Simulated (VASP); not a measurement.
# LuTl3 in VASP: a series of runs, part 2 of 2

VASP 6.6.1. Earlier steps stand in the parts before.

## 3. Single point, PBEsol (26.70 Å³/atom)

This run uses another cell than the first one, of 26.70 Å³/atom.

INCAR reads:

```
SYSTEM = LuTl3
PREC     = Accurate       ! precision mode
ENCUT    = 520            ! plane-wave cutoff, eV
EDIFF    = 1E-6           ! SCF threshold, eV
ISMEAR   = -1             ! smearing method
SIGMA    = 0.08           ! smearing width, eV
LREAL    = .FALSE.        ! projectors in reciprocal space
LASPH    = .TRUE.         ! aspherical terms in the spheres
NELM     = 80             ! most SCF steps
ALGO     = Normal         ! electronic algorithm
ISIF     = 2              ! what is computed and relaxed
LWAVE    = .FALSE.        ! write WAVECAR
LCHARG   = .FALSE.        ! write CHGCAR
GGA      = PS             ! functional
NBANDS   = 40             ! bands
```

KPOINTS reads:

```
regular mesh
0
G
  7 7 7
  0 0 0
```

POSCAR reads:

```
LuTl3
1.0
    4.7442584627      0.0000000000      0.0000000000
    0.0000000000      4.7442584627      0.0000000000
    0.0000000000      0.0000000000      4.7442584627
Lu Tl
1 3
Direct
    0.0000000000      0.0000000000      0.0000000000
    0.0000000000      0.5000000000      0.5000000000
    0.5000000000      0.0000000000      0.5000000000
    0.5000000000      0.5000000000      0.0000000000
```

Potentials or basis: VASP PAW PBE potentials, release 64 (Lu, Tl_d).

Launch:

```sh
cat potpaw_PBE.64/Lu/POTCAR potpaw_PBE.64/Tl_d/POTCAR > POTCAR
mpirun -np 1 vasp_std > vasp.out
```

It took 34 s on 1 thread of Intel Xeon 6975P-C (Granite Rapids), shared host; peak memory 0.25 GiB.

The run converged. Its results:

```yaml
Free_energy: -13.5779 eV
Pressure: -3.1 GPa
Band_gap_on_the_k_mesh: zero (bands 32 and 33 overlap by 2.38 eV)
```

Levels at points of the mesh, in eV from the Fermi level:
```csv
k point,band 29,band 30,band 31,band 32,band 33,band 34,band 35,band 36
"(0.00, 0.00, 0.00)",-3.92,-1.45,-1.45,-1.45,2.10,2.36,2.36,2.36
```

Caveat: the cell stands under tension; the PAW data sets were made with another functional, which shifts forces and pressure a little; spin-orbit coupling is left out, which moves the levels of the heavy elements.

## 4. Single point, PBEsol (equal xy, yz and zx shear strains of -2 %)

INCAR reads:

```
SYSTEM = LuTl3
ALGO = Normal
EDIFF = 1E-6
ENCUT = 520
GGA = PS
ISIF = 2
ISMEAR = -1
LASPH = .TRUE.
LCHARG = .FALSE.
LREAL = .FALSE.
LWAVE = .FALSE.
NBANDS = 40
NELM = 100
PREC = Accurate
SIGMA = 0.08
```

KPOINTS reads:

```
k-points
0
G
  7 7 7
  0 0 0
```

POSCAR reads:

```
LuTl3
1.0
    4.6530000000     -0.0465300000     -0.0465300000
   -0.0465300000      4.6530000000     -0.0465300000
   -0.0465300000     -0.0465300000      4.6530000000
Lu Tl
1 3
Direct
    0.0000000000      0.0000000000      0.0000000000
    0.0000000000      0.5000000000      0.5000000000
    0.5000000000      0.0000000000      0.5000000000
    0.5000000000      0.5000000000      0.0000000000
```

Launch:

```sh
cat potpaw_PBE.64/Lu/POTCAR potpaw_PBE.64/Tl_d/POTCAR > POTCAR
mpirun -np 1 vasp_std > vasp.out
```

Run time: 2.8 min. Hardware: 1 thread of Intel Xeon 8259CL, shared host; peak memory 0.32 GiB.

The run converged. Its results:

```
Free energy            : -13.6337 eV
Pressure               : -0.3 GPa
Band gap on the k mesh : zero (bands 32 and 33 overlap by 2.50 eV)
```

Stress tensor (GPa, compression positive):
```
-0.26  0.40  0.40
 0.40 -0.26  0.40
 0.40  0.40 -0.26
```

Levels at points of the mesh, in eV from the Fermi level:
| k point | band 28 | band 29 | band 30 | band 31 | band 32 | band 33 | band 34 | band 35 | band 36 | band 37 |
| --- | --- | --- | --- | --- | --- | --- | --- | --- | --- | --- |
| (0.00, 0.00, 0.00) | -3.86 | -3.86 | -1.62 | -1.62 | -1.50 | 2.32 | 2.46 | 2.46 | 2.55 | 3.04 |

Caveat: the cell differs from its parent crystal (equal xy, yz and zx shear strains of -2 %); the PAW data sets were made with another functional, which shifts forces and pressure a little; spin-orbit coupling is left out, which moves the levels of the heavy elements.

## 5. Single point, PBEsol (equal xy, yz and zx shear strains of -1 %)

INCAR reads:

```
PREC = Accurate
ENCUT = 520
EDIFF = 1E-7
ISMEAR = -1
SIGMA = 0.08
LREAL = False
LASPH = True
NELM = 100
ALGO = Normal
ISIF = 2
LWAVE = False
LCHARG = False
GGA = PS
NBANDS = 40
```

KPOINTS reads:

```
Automatic mesh
0
Gamma
  7 7 7
```

POSCAR reads:

```
LuTl3
1.0
    4.6530000000     -0.0232650000     -0.0232650000
   -0.0232650000      4.6530000000     -0.0232650000
   -0.0232650000     -0.0232650000      4.6530000000
Lu Tl
1 3
Direct
    0.0000000000      0.0000000000      0.0000000000
    0.0000000000      0.5000000000      0.5000000000
    0.5000000000      0.0000000000      0.5000000000
    0.5000000000      0.5000000000      0.0000000000
```

Potentials or basis: VASP PAW PBE potentials, release 64 (Lu, Tl_d).

Launch:

```sh
cat potpaw_PBE.64/Lu/POTCAR potpaw_PBE.64/Tl_d/POTCAR > POTCAR
mpirun -np 1 vasp_std > vasp.out
```

OUTCAR:

```text
PREC = Accurate
   ENCUT = 520
   EDIFF = 1E-7
   ISMEAR = -1
   LREAL = False
   LASPH = True
   NELM = 100
   ISIF = 2
   GGA = PS

 ion  position               nearest neighbor table
   1  0.000  0.000  0.000-   2 3.27   3 3.27   2 3.27   3 3.27   4 3.27   4 3.27   4 3.31   2 3.31
                             3 3.31   4 3.31   3 3.31   2 3.31
   2  0.000  0.500  0.500-   1 3.27   4 3.27   1 3.27   4 3.27   3 3.27   3 3.27   3 3.31   1 3.31
                             3 3.31   4 3.31   4 3.31   1 3.31
   3  0.500  0.000  0.500-   1 3.27   4 3.27   4 3.27   1 3.27   2 3.27   2 3.27   4 3.31   1 3.31
[... 1236 lines left out ...]
  --------------------------------------------------------------------------------------
  -------------------------------------------------------------------------------------
  Total       -0.1997534     -0.1997534     -0.1997534      0.1277290      0.1277290      0.1277290
  in kB       -3.1771548     -3.1771548     -3.1771548      2.0315789      2.0315789      2.0315789
  external PRESSURE =      -3.1771548 kB  Pullay stress =       0.0000000 kB

 VOLUME and BASIS-vectors are now :
 -----------------------------------------------------------------------------
  energy-cutoff  :      520.00
  volume of cell :      100.73
      direct lattice vectors                 reciprocal lattice vectors
     4.653000000 -0.023265000 -0.023265000     0.214925909  0.001080030  0.001080030
    -0.023265000  4.653000000 -0.023265000     0.001080030  0.214925909  0.001080030
    -0.023265000 -0.023265000  4.653000000     0.001080030  0.001080030  0.214925909

 POSITION                                       TOTAL-FORCE (eV/Angst)
 -----------------------------------------------------------------------------------
      0.00000      0.00000      0.00000         0.000000     -0.000000     -0.000000
     -0.02327      2.31487      2.31487         0.000000      0.000000      0.000000
      2.31487     -0.02327      2.31487        -0.000000     -0.000000     -0.000000
      2.31487      2.31487     -0.02327        -0.000000      0.000000     -0.000000
 -----------------------------------------------------------------------------------
    total drift:                                0.000000      0.000000      0.000000

  FREE ENERGIE OF THE ION-ELECTRON SYSTEM (eV)
  ---------------------------------------------------
  free  energy   TOTEN  =       -13.6393880213 eV

  energy  without entropy=      -13.5994919748  energy(sigma->0) =      -13.61944000
```

OSZICAR:

```text
N       E                     dE             d eps       ncg     rms          rms(c)
DAV:   1     0.448051957255E+03    0.44805E+03   -0.29795E+04  5088   0.443E+03
DAV:   2     0.223027463610E+02   -0.42575E+03   -0.40550E+03  4184   0.653E+02
DAV:   3    -0.121184990485E+02   -0.34421E+02   -0.33522E+02  3976   0.116E+02
DAV:   4    -0.139617748105E+02   -0.18433E+01   -0.18215E+01  4960   0.236E+01
DAV:   5    -0.140197018895E+02   -0.57927E-01   -0.57890E-01  4632   0.373E+00    0.769E+00
DAV:   6    -0.137149921269E+02    0.30471E+00   -0.63362E-01  4784   0.851E+00    0.476E+00
DAV:   7    -0.136439912394E+02    0.71001E-01   -0.25704E-01  4848   0.371E+00    0.159E+00
DAV:   8    -0.136392718828E+02    0.47194E-02   -0.27225E-02  5048   0.143E+00    0.194E-01
DAV:   9    -0.136393455168E+02   -0.73634E-04   -0.11114E-03  4632   0.223E-01    0.119E-01
DAV:  10    -0.136393914884E+02   -0.45972E-04   -0.15830E-04  5088   0.109E-01    0.166E-02
DAV:  11    -0.136393870093E+02    0.44791E-05   -0.27305E-05  4888   0.630E-02    0.104E-02
DAV:  12    -0.136393880485E+02   -0.10391E-05   -0.33616E-06  4896   0.187E-02    0.181E-03
DAV:  13    -0.136393880213E+02    0.27203E-07   -0.29304E-07  4160   0.563E-03
   1 F= -.13639388E+02 E0= -.13619440E+02  d E =-.398960E-01
```

It took 2.9 min on 1 thread of Intel Xeon 8259CL, shared host; peak memory 0.31 GiB.

Results:

```yaml
Free_energy: -13.6394 eV
Pressure: -0.3 GPa
Band_gap_on_the_k_mesh: zero (bands 32 and 33 overlap by 2.54 eV)
```

Caveat: the cell differs from its parent crystal (equal xy, yz and zx shear strains of -1 %); the PAW data sets were made with another functional, which shifts forces and pressure a little; spin-orbit coupling is left out, which moves the levels of the heavy elements.

## 6. The runs side by side

| cell | gap on the mesh (eV) | pressure (GPa) |
| --- | --- | --- |
| a = 4.684 Å, 4 atoms | none | -1.4 |
| a = 4.744 Å, 4 atoms | none | -3.1 |
| a = 4.653 Å, angles 91.1°, 4 atoms | none | -0.3 |
| a = 4.653 Å, angles 90.6°, 4 atoms | none | -0.3 |

Alike in all rows: task single point; level PBEsol; potentials or basis VASP PAW PBE potentials, release 64 (Lu, Tl_d); no spin polarisation; k mesh 7 × 7 × 7; cutoff (eV) 520; smearing fermi-dirac 0.08 eV.

Caveats: the PAW data sets were made with another functional, which shifts forces and pressure a little; spin-orbit coupling is left out, which moves the levels of the heavy elements; the cell stands under tension (at least some runs).

Total energies depend on the potentials used, so only differences within one code and one set of settings carry meaning.
